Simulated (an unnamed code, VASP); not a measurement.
# Al36Ga12HN48 (H transfer from N to N) in two plane-wave programs, part 2 of 2

One calculation is typed for both programs; each brings its own data sets. How far apart do they land? The unnamed-code run is a path of several images between two structures; VASP solves one of them, and the two are compared there.

VASP 6.6.1 and the unnamed code.

So far: The structure; the unnamed code: path of images, PBEsol.

### 3. VASP: single point, PBEsol, pair 1

Level of this step: PBEsol; plane waves and PAW (Al, Ga_d, N, H) (VASP).

The same cell, functional and mesh now go to VASP, with its own data sets.

Lines of VASP's logs that name or quote its potential files are left out.

The input, INCAR:

```
SYSTEM = Al36Ga12HN48
PREC = Accurate
ENCUT = 520
EDIFF = 1E-06
NELM = 120
ISMEAR = 0
SIGMA = 0.01
LREAL = Auto
ALGO = Normal
GGA = PS
NELECT = 504
NBANDS = 319
LORBIT = 11
LWAVE = .FALSE.
LCHARG = .FALSE.
ISIF = 2
ISYM = 0
LASPH = .TRUE.
GGA_COMPAT = .FALSE.
EFERMI = MIDGAP
```

The input, POSCAR:

```
Al36Ga12HN48
1.0
   10.0869230277      0.0000000000      0.0002529055
    0.0000000000      9.3901587298      0.0000000000
   -0.0064480299      0.0000000000     10.8360210313
Al Ga N H
36 12 48 1
Direct
    0.2505394621      0.1665973968      0.0833230791
    0.0011899507      0.1665845110      0.4167073584
[... 1 atom line left out ...]
    0.2499496882      0.1666395686      0.5828548845
[... 2 atom lines left out ...]
    0.2505100576      0.5000385121      0.0833850029
    0.9987087880      0.5001048582      0.4157307663
[... 1 atom line left out ...]
    0.2429671420      0.5000413875      0.5832571323
[... 5 atom lines left out ...]
    0.2499502863      0.8334330894      0.5828599601
[... 3 atom lines left out ...]
    0.5002518135      0.1660080564      0.4161794694
[... 1 atom line left out ...]
    0.7513210473      0.1654187160      0.5825924450
[... 3 atom lines left out ...]
    0.5019039940      0.5001139102      0.4027517161
    0.5009622036      0.3321895923      0.1633347055
    0.7544610602      0.5000405355      0.5829131537
    0.5003200238      0.5000998530      0.9178879810
    0.5013944798      0.3211259880      0.6719144577
[... 1 atom line left out ...]
    0.5002543931      0.8341986781      0.4161825148
    0.5009625944      0.6679814666      0.1633257539
    0.7513204533      0.8346670408      0.5825936447
[... 1 atom line left out ...]
    0.5013844636      0.6790286707      0.6719092900
[... 2 atom lines left out ...]
    0.2497719036      0.3330469793      0.3326545621
    0.2495409934      0.3335322746      0.8330905656
    0.2497774524      0.6670502789      0.3326499478
    0.2495361359      0.6665595524      0.8330909348
[... 2 atom lines left out ...]
    0.7511977473      0.3317214426      0.3312416068
[... 1 atom line left out ...]
    0.7512001245      0.6683847612      0.3312381922
[... 3 atom lines left out ...]
    0.3128260549      0.1668718331      0.4197153061
[... 5 atom lines left out ...]
    0.0557863325      0.3339586785      0.3328834340
[... 1 atom line left out ...]
    0.3151383281      0.5001093310      0.4215331704
    0.3122270515      0.3334994743      0.1630320789
[... 1 atom line left out ...]
    0.0571189000      0.5000807904      0.5829607137
    0.3128460635      0.5001054972      0.9195308731
    0.3134352499      0.3349020065      0.6619448882
    0.0557955515      0.6662357027      0.3328820495
[... 1 atom line left out ...]
    0.3128324041      0.8333319196      0.4197221351
    0.3122290265      0.6665976774      0.1630198973
[... 3 atom lines left out ...]
    0.3134331762      0.6652002570      0.6619577159
[... 5 atom lines left out ...]
    0.5623278815      0.1651592955      0.5823571924
[... 2 atom lines left out ...]
    0.5570007166      0.3313512678      0.3306987058
    0.5618287043      0.5000813229      0.0832649649
    0.8096400783      0.5001102894      0.4193761921
[... 1 atom line left out ...]
    0.5567558991      0.3327327141      0.8349681278
    0.5558362194      0.5000946347      0.5831488706
[... 1 atom line left out ...]
    0.8086767190      0.3337250296      0.6626549967
    0.5570066577      0.6688611109      0.3306874470
[... 3 atom lines left out ...]
    0.5567497503      0.6674516566      0.8349647134
    0.5623208479      0.8349917425      0.5823654059
[... 1 atom line left out ...]
    0.8086800848      0.6663714832      0.6626473370
    0.4522067693      0.5000638578      0.5793822858
```

The input, KPOINTS:

```
Points of the shifted mesh
1
Reciprocal
 0.2500000000  0.2500000000  0.2500000000 1
```

The projector-augmented-wave data sets are Al, Ga_d, N and H (PBE family, release 64).

Command:

```console
export OMP_NUM_THREADS=3
mpirun -np 1 vasp_std
```

Numbers of over 12 decimals in the logs are rounded to 6 here.

Output:

```text
[banner, memory and clock lines left out]
running    1 mpi-ranks, on    1 nodes
[...]
Offloading initialized ...    1 GPUs detected
[...]
|                                                                             |
|               ----> ADVICE to this user running VASP <----                  |
|                                                                             |
|     You enforced a specific xc type in the INCAR file but a different       |
|     [... a line on the potential file left out ...]
|     I HOPE YOU KNOW WHAT YOU ARE DOING!                                     |
|                                                                             |

 LDA part: xc-table for (Slater+PW92), standard interpolation
 POSCAR, INCAR and KPOINTS ok, starting setup
[...]
entering main loop
       N       E                     dE             d eps       ncg     rms          rms(c)
DAV:   1     0.720889258157E+04    0.72089E+04   -0.18381E+05   638   0.199E+03
DAV:   2     0.130744041204E+04   -0.59015E+04   -0.55362E+04   662   0.582E+02
DAV:   3    -0.592243609635E+03   -0.18997E+04   -0.17555E+04   884   0.247E+02
DAV:   4    -0.822365811989E+03   -0.23012E+03   -0.22721E+03   916   0.915E+01
DAV:   5    -0.832446605450E+03   -0.10081E+02   -0.10002E+02   932   0.226E+01BRMIX: very serious problems
 the old and the new charge density differ
 old charge density:   505.00000 new  504.00001
    0.551E+01
DAV:   6    -0.729760220656E+03    0.10269E+03   -0.36524E+02  1172   0.592E+01    0.188E+01
DAV:   7    -0.730965940402E+03   -0.12057E+01   -0.39008E+01   732   0.130E+01    0.131E+01
DAV:   8    -0.730383529764E+03    0.58241E+00   -0.54176E+00  1044   0.107E+01    0.260E+00
DAV:   9    -0.730180239493E+03    0.20329E+00   -0.11921E+00  1100   0.715E+00    0.928E-01
[...]
DAV:  17    -0.730198558883E+03   -0.21793E-05   -0.32129E-05   732   0.332E-02    0.392E-03
DAV:  18    -0.730198560201E+03   -0.13181E-05   -0.13815E-05   588   0.154E-02    0.321E-03
DAV:  19    -0.730198560580E+03   -0.37883E-06   -0.33917E-06   500   0.674E-03
   1 F= -.73019856E+03 E0= -.73019856E+03  d E =0.000000E+00
```

From OUTCAR (step 3):

```text
  FREE ENERGIE OF THE ION-ELECTRON SYSTEM (eV)
  ---------------------------------------------------
  free  energy   TOTEN  =      -730.1985605802 eV

  energy  without entropy=     -730.1985605802  energy(sigma->0) =     -730.19856058
```

The run ends at a pressure of -1.07 GPa, with forces up to 0.049 eV/Å.

### 4. Comparison

Known differences besides the potentials themselves: fixed occupations in the unnamed code, narrow Gaussian smearing in VASP; the cutoff is 420 eV in the unnamed code and 520 eV in VASP (PREC = Accurate, projectors in real space); the unnamed code makes its cores anew for this functional, VASP keeps those of its PBE data sets. Total energies have different zeros and are not compared.

The largest component of a force difference here is 60 meV/Å. The cell carries a charge of +1 e against a uniform background, so its pressure also hangs on how the neutralising background is counted, and in a defect's cell a gap may be the spacing between its levels.

### 5. The unnamed code: path of images, PBEsol

With cell and atoms fixed, the geometry can't cause a difference; cores, projectors, grids and the points listed under the comparison can.

The unnamed-code run is a path of several images between two structures; VASP solves one of them, and the two are compared there.

This is the run of step 2 again, met here at its other cell.

### 6. VASP: single point, PBEsol, pair 2

The same cell, functional and mesh now go to VASP, with its own data sets.

INCAR is that of step 3.

The input, POSCAR:

```
Al36Ga12HN48
1.0
   10.0869230277      0.0000000000      0.0002529055
    0.0000000000      9.3901587298      0.0000000000
   -0.0064480299      0.0000000000     10.8360210313
Al Ga N H
36 12 48 1
Direct
    0.2510950354      0.1665621471      0.0847227496
    0.0020622367      0.1665113493      0.4175884732
[... 1 atom line left out ...]
    0.2491255977      0.1662418118      0.5844774550
[... 2 atom lines left out ...]
    0.2510934428      0.5000443693      0.0847127829
    0.9987239826      0.5001042192      0.4167025248
[... 1 atom line left out ...]
    0.2425113768      0.5000389381      0.5869376452
[... 5 atom lines left out ...]
    0.2491306539      0.8338264800      0.5844777317
[... 3 atom lines left out ...]
    0.5008627034      0.1656727053      0.4161793629
[... 1 atom line left out ...]
    0.7501894019      0.1658163663      0.5826202491
[... 3 atom lines left out ...]
    0.5088485438      0.5001092245      0.3950190109
    0.5016494063      0.3313724602      0.1615917065
    0.7509215946      0.5000500135      0.5810029410
    0.4999480479      0.5000986815      0.9170983087
    0.4979556999      0.3250787434      0.6696333500
[... 1 atom line left out ...]
    0.5008649844      0.8345127303      0.4161805625
    0.5016501976      0.6687965753      0.1615889379
    0.7501873193      0.8342684320      0.5826191418
[... 1 atom line left out ...]
    0.4979451900      0.6750840090      0.6696314123
[... 2 atom lines left out ...]
    0.2519214664      0.3334708273      0.3352095088
    0.2484178255      0.3331750921      0.8349037112
    0.2519378292      0.6666098178      0.3352172604
    0.2484135635      0.6669240830      0.8349052802
[... 2 atom lines left out ...]
    0.7535912876      0.3304140100      0.3300716566
[... 1 atom line left out ...]
    0.7535866229      0.6696984770      0.3300636279
[... 3 atom lines left out ...]
    0.3134681419      0.1665818486      0.4213719878
[... 5 atom lines left out ...]
    0.0574821860      0.3343916850      0.3341153041
[... 1 atom line left out ...]
    0.3208947223      0.5000965516      0.4251475547
    0.3129557980      0.3336963826      0.1648636383
[... 1 atom line left out ...]
    0.0567193763      0.5000848372      0.5835865063
    0.3125022525      0.5001118868      0.9207722962
    0.3102750474      0.3339441952      0.6640043895
    0.0574979510      0.6657928987      0.3341185337
[... 1 atom line left out ...]
    0.3134726048      0.8336190287      0.4213745717
    0.3129562895      0.6664047094      0.1648570861
[... 3 atom lines left out ...]
    0.3102815933      0.6661526370      0.6640087268
[... 5 atom lines left out ...]
    0.5611888711      0.1664131614      0.5823402385
[... 2 atom lines left out ...]
    0.5593828771      0.3290794212      0.3281660786
    0.5623696126      0.5000765307      0.0826601177
    0.8092106610      0.5001151882      0.4182130445
[... 1 atom line left out ...]
    0.5555488557      0.3334449491      0.8330521390
    0.5489897499      0.5000912269      0.5796112004
[... 1 atom line left out ...]
    0.8072459022      0.3346488691      0.6617959510
    0.5593831685      0.6711225211      0.3281565732
[... 3 atom lines left out ...]
    0.5555464756      0.6667383566      0.8330509394
    0.5611788581      0.8337259492      0.5823401465
[... 1 atom line left out ...]
    0.8072497677      0.6654545658      0.6617944743
    0.4467236562      0.5000791930      0.5488707528
```

KPOINTS is that of step 3.

Output:

```text
[banner, memory and clock lines left out]
running    1 mpi-ranks, on    1 nodes
[...]
Offloading initialized ...    1 GPUs detected
[...]
[... a notice as in an earlier step ...]

 LDA part: xc-table for (Slater+PW92), standard interpolation
 POSCAR, INCAR and KPOINTS ok, starting setup
[...]
entering main loop
       N       E                     dE             d eps       ncg     rms          rms(c)
DAV:   1     0.720685978413E+04    0.72069E+04   -0.18365E+05   638   0.199E+03
DAV:   2     0.130776445057E+04   -0.58991E+04   -0.55333E+04   662   0.583E+02
DAV:   3    -0.596092009241E+03   -0.19039E+04   -0.17654E+04   900   0.247E+02
DAV:   4    -0.822476569935E+03   -0.22638E+03   -0.22357E+03   924   0.913E+01
DAV:   5    -0.832269530996E+03   -0.97930E+01   -0.97159E+01   940   0.218E+01BRMIX: very serious problems
 the old and the new charge density differ
 old charge density:   505.00000 new  504.00000
    0.551E+01
DAV:   6    -0.729606982974E+03    0.10266E+03   -0.36788E+02  1188   0.592E+01    0.187E+01
DAV:   7    -0.730884418204E+03   -0.12774E+01   -0.39325E+01   756   0.130E+01    0.133E+01
DAV:   8    -0.730272397409E+03    0.61202E+00   -0.52402E+00  1036   0.104E+01    0.258E+00
DAV:   9    -0.730073458795E+03    0.19894E+00   -0.11339E+00  1108   0.693E+00    0.102E+00
[...]
DAV:  16    -0.730089897292E+03   -0.49595E-05   -0.62885E-05   956   0.502E-02    0.718E-03
DAV:  17    -0.730089898811E+03   -0.15186E-05   -0.28232E-05   732   0.270E-02    0.438E-03
DAV:  18    -0.730089899314E+03   -0.50370E-06   -0.88678E-06   596   0.151E-02
   1 F= -.73008990E+03 E0= -.73008990E+03  d E =0.000000E+00
```

Parts of OUTCAR (step 6):

```text
  FREE ENERGIE OF THE ION-ELECTRON SYSTEM (eV)
  ---------------------------------------------------
  free  energy   TOTEN  =      -730.0898993142 eV

  energy  without entropy=     -730.0898993142  energy(sigma->0) =     -730.08989931
```

The run ends at a pressure of -1.14 GPa, with forces up to 0.66 eV/Å.

### 7. Differences

Forces on 8 of the 97 atoms, those with the largest forces and the largest differences (eV/Å; atoms numbered as in POSCAR):

```tsv
atom	unnamed code x, y, z	VASP x, y, z
Al10	0.039, 0.000, -0.104	0.041, 0.000, -0.105
Al26	-0.215, -0.002, -0.028	-0.218, -0.001, -0.014
Al30	0.012, -0.067, 0.058	0.011, -0.061, 0.054
Al36	0.012, 0.065, 0.059	0.011, 0.060, 0.055
N59	-0.119, 0.000, -0.143	-0.124, 0.000, -0.144
N83	0.020, 0.000, -0.001	0.015, 0.000, -0.019
N86	0.049, 0.000, 0.075	0.107, 0.000, 0.092
H97	0.487, 0.000, 0.511	0.436, 0.000, 0.489
```

The forces differ by 6.9 meV/Å r.m.s., which is 15.2 % of the r.m.s. force of 0.045 eV/Å (both taken over all components). The cell carries a charge of +1 e against a uniform background, so its pressure also hangs on how the neutralising background is counted, and in a defect's cell a gap may be the spacing between its levels.

### 8. The unnamed code: path of images, PBEsol

A single point takes one fixed geometry, so differences don't come from the geometry; what else differs is listed under the comparison.

The unnamed-code run is a path of several images between two structures; VASP solves one of them, and the two are compared there.

This is the run of step 2 again, met here at its other cell.

### 9. VASP: single point, PBEsol, pair 3

The same cell, functional and mesh now go to VASP, with its own data sets.

INCAR is that of step 6.

The input, POSCAR:

```
Al36Ga12HN48
1.0
   10.0869230277      0.0000000000      0.0002529055
    0.0000000000      9.3901587298      0.0000000000
   -0.0064480299      0.0000000000     10.8360210313
Al Ga N H
36 12 48 1
Direct
    0.2512652783      0.1665871733      0.0850680754
    0.0024639712      0.1664542682      0.4177845691
[... 1 atom line left out ...]
    0.2491061759      0.1660583218      0.5851123749
[... 2 atom lines left out ...]
    0.2511676606      0.5000458603      0.0849654569
    0.9981043563      0.5001032608      0.4171487363
[... 1 atom line left out ...]
    0.2401817588      0.5000405355      0.5919504252
[... 5 atom lines left out ...]
    0.2491100418      0.8340179570      0.5851116365
[... 3 atom lines left out ...]
    0.5015509363      0.1655047635      0.4162028795
[... 1 atom line left out ...]
    0.7498755379      0.1660380878      0.5826324381
[... 3 atom lines left out ...]
    0.5197939317      0.5001178505      0.3966139904
    0.5020162235      0.3315148433      0.1612903881
    0.7478548398      0.5000472447      0.5816047094
    0.5001121602      0.5001023023      0.9163830977
    0.4976155552      0.3289537577      0.6666846741
[... 1 atom line left out ...]
    0.5015487583      0.8347102776      0.4162076783
    0.5020130408      0.6686562156      0.1612742383
    0.7498755386      0.8340349961      0.5826334532
[... 1 atom line left out ...]
    0.4976099998      0.6712002620      0.6666789526
[... 2 atom lines left out ...]
    0.2536160567      0.3327377193      0.3366365614
    0.2484054332      0.3328221695      0.8355240499
    0.2536245921      0.6673461206      0.3366514190
    0.2484049346      0.6672817979      0.8355196202
[... 2 atom lines left out ...]
    0.7545323966      0.3296732344      0.3295900926
[... 1 atom line left out ...]
    0.7545484530      0.6704439383      0.3295838168
[... 3 atom lines left out ...]
    0.3139642776      0.1661932503      0.4219121192
[... 5 atom lines left out ...]
    0.0589652395      0.3350677119      0.3346497831
[... 1 atom line left out ...]
    0.3268567236      0.5000713124      0.4318546746
    0.3131290965      0.3342053197      0.1661118784
[... 1 atom line left out ...]
    0.0559609969      0.5000840918      0.5837857668
    0.3125173861      0.5001160401      0.9211834246
    0.3091163712      0.3334561311      0.6648609118
    0.0589753543      0.6651120795      0.3346540279
[... 1 atom line left out ...]
    0.3139663585      0.8340009179      0.4219105503
    0.3131302884      0.6658895957      0.1661153852
[... 3 atom lines left out ...]
    0.3091250935      0.6666399557      0.6648580507
[... 5 atom lines left out ...]
    0.5609430033      0.1667502164      0.5821773616
[... 2 atom lines left out ...]
    0.5602577355      0.3281665506      0.3271780571
    0.5625455347      0.5000763177      0.0822744554
    0.8085418067      0.5001209389      0.4181073941
[... 1 atom line left out ...]
    0.5550647610      0.3338064979      0.8316523745
    0.5473250583      0.5000890970      0.5756385633
[... 1 atom line left out ...]
    0.8074910743      0.3345385409      0.6616457979
    0.5602711049      0.6720603114      0.3271556316
[... 3 atom lines left out ...]
    0.5550617874      0.6663816001      0.8316532052
    0.5609330887      0.8333965618      0.5821761622
[... 1 atom line left out ...]
    0.8074931551      0.6655629771      0.6616441367
    0.4214418668      0.5000111431      0.5244502939
```

KPOINTS is that of step 6.

Output:

```text
[... set-up lines as in an earlier step ...]
 entering main loop
       N       E                     dE             d eps       ncg     rms          rms(c)
DAV:   1     0.724219802639E+04    0.72422E+04   -0.18362E+05   638   0.199E+03
DAV:   2     0.133138802260E+04   -0.59108E+04   -0.55425E+04   662   0.585E+02
DAV:   3    -0.589477478248E+03   -0.19209E+04   -0.17783E+04   884   0.248E+02
DAV:   4    -0.823820978589E+03   -0.23434E+03   -0.23161E+03   956   0.922E+01
DAV:   5    -0.831444777453E+03   -0.76238E+01   -0.75408E+01   860   0.195E+01BRMIX: very serious problems
 the old and the new charge density differ
 old charge density:   505.00000 new  504.00000
    0.547E+01
DAV:   6    -0.729290343220E+03    0.10215E+03   -0.35448E+02  1220   0.594E+01    0.187E+01
DAV:   7    -0.730446852355E+03   -0.11565E+01   -0.39058E+01   700   0.132E+01    0.132E+01
DAV:   8    -0.729892250178E+03    0.55460E+00   -0.57042E+00  1052   0.117E+01    0.274E+00
DAV:   9    -0.729654884492E+03    0.23737E+00   -0.12990E+00  1092   0.756E+00    0.967E-01
[...]
DAV:  17    -0.729675758893E+03   -0.48093E-05   -0.74950E-05   852   0.436E-02    0.541E-03
DAV:  18    -0.729675762111E+03   -0.32185E-05   -0.38433E-05   812   0.209E-02    0.506E-03
DAV:  19    -0.729675762320E+03   -0.20847E-06   -0.31801E-06   508   0.608E-03
   1 F= -.72967576E+03 E0= -.72967576E+03  d E =0.000000E+00
```

OUTCAR, selected parts (step 9):

```text
  FREE ENERGIE OF THE ION-ELECTRON SYSTEM (eV)
  ---------------------------------------------------
  free  energy   TOTEN  =      -729.6757623195 eV

  energy  without entropy=     -729.6757623195  energy(sigma->0) =     -729.67576232
```

The run ends at a pressure of -1.33 GPa, with forces up to 0.042 eV/Å.

### 10. Side by side

The largest component of a force difference here is 19 meV/Å. The cell carries a charge of +1 e against a uniform background, so its pressure also hangs on how the neutralising background is counted, and in a defect's cell a gap may be the spacing between its levels.

### 11. Summary of results

- r.m.s. force difference (single point, PBEsol, pair 1): 6.8 meV/Å
- r.m.s. force difference (single point, PBEsol, pair 2): 6.9 meV/Å
- r.m.s. force difference (single point, PBEsol, pair 3): 5.0 meV/Å

What this shows: The r.m.s. force difference is 6.9 meV/Å (single point, PBEsol, pair 2), within the 12 meV/Å picked in this series as the mark of a large difference. 4 further pairs of this series are not shown here. How closely two codes agree says nothing of how well the functional describes the real material.

[Lines on the potential files, build, host, timing and source positions are cut from VASP's logs without a mark.]

[Logs are printed without paths, hosts, clocks, repeated set-up lines and the standing remarks that a program may print on its own settings, such as how far it seeks lower states.]

[Hosts, paths, dates, database ids (printed as entryN), source tags and the programs' standing remarks are cut or masked in the printed files.]

[VASP runs that did not converge can be left out without a line of their own.]
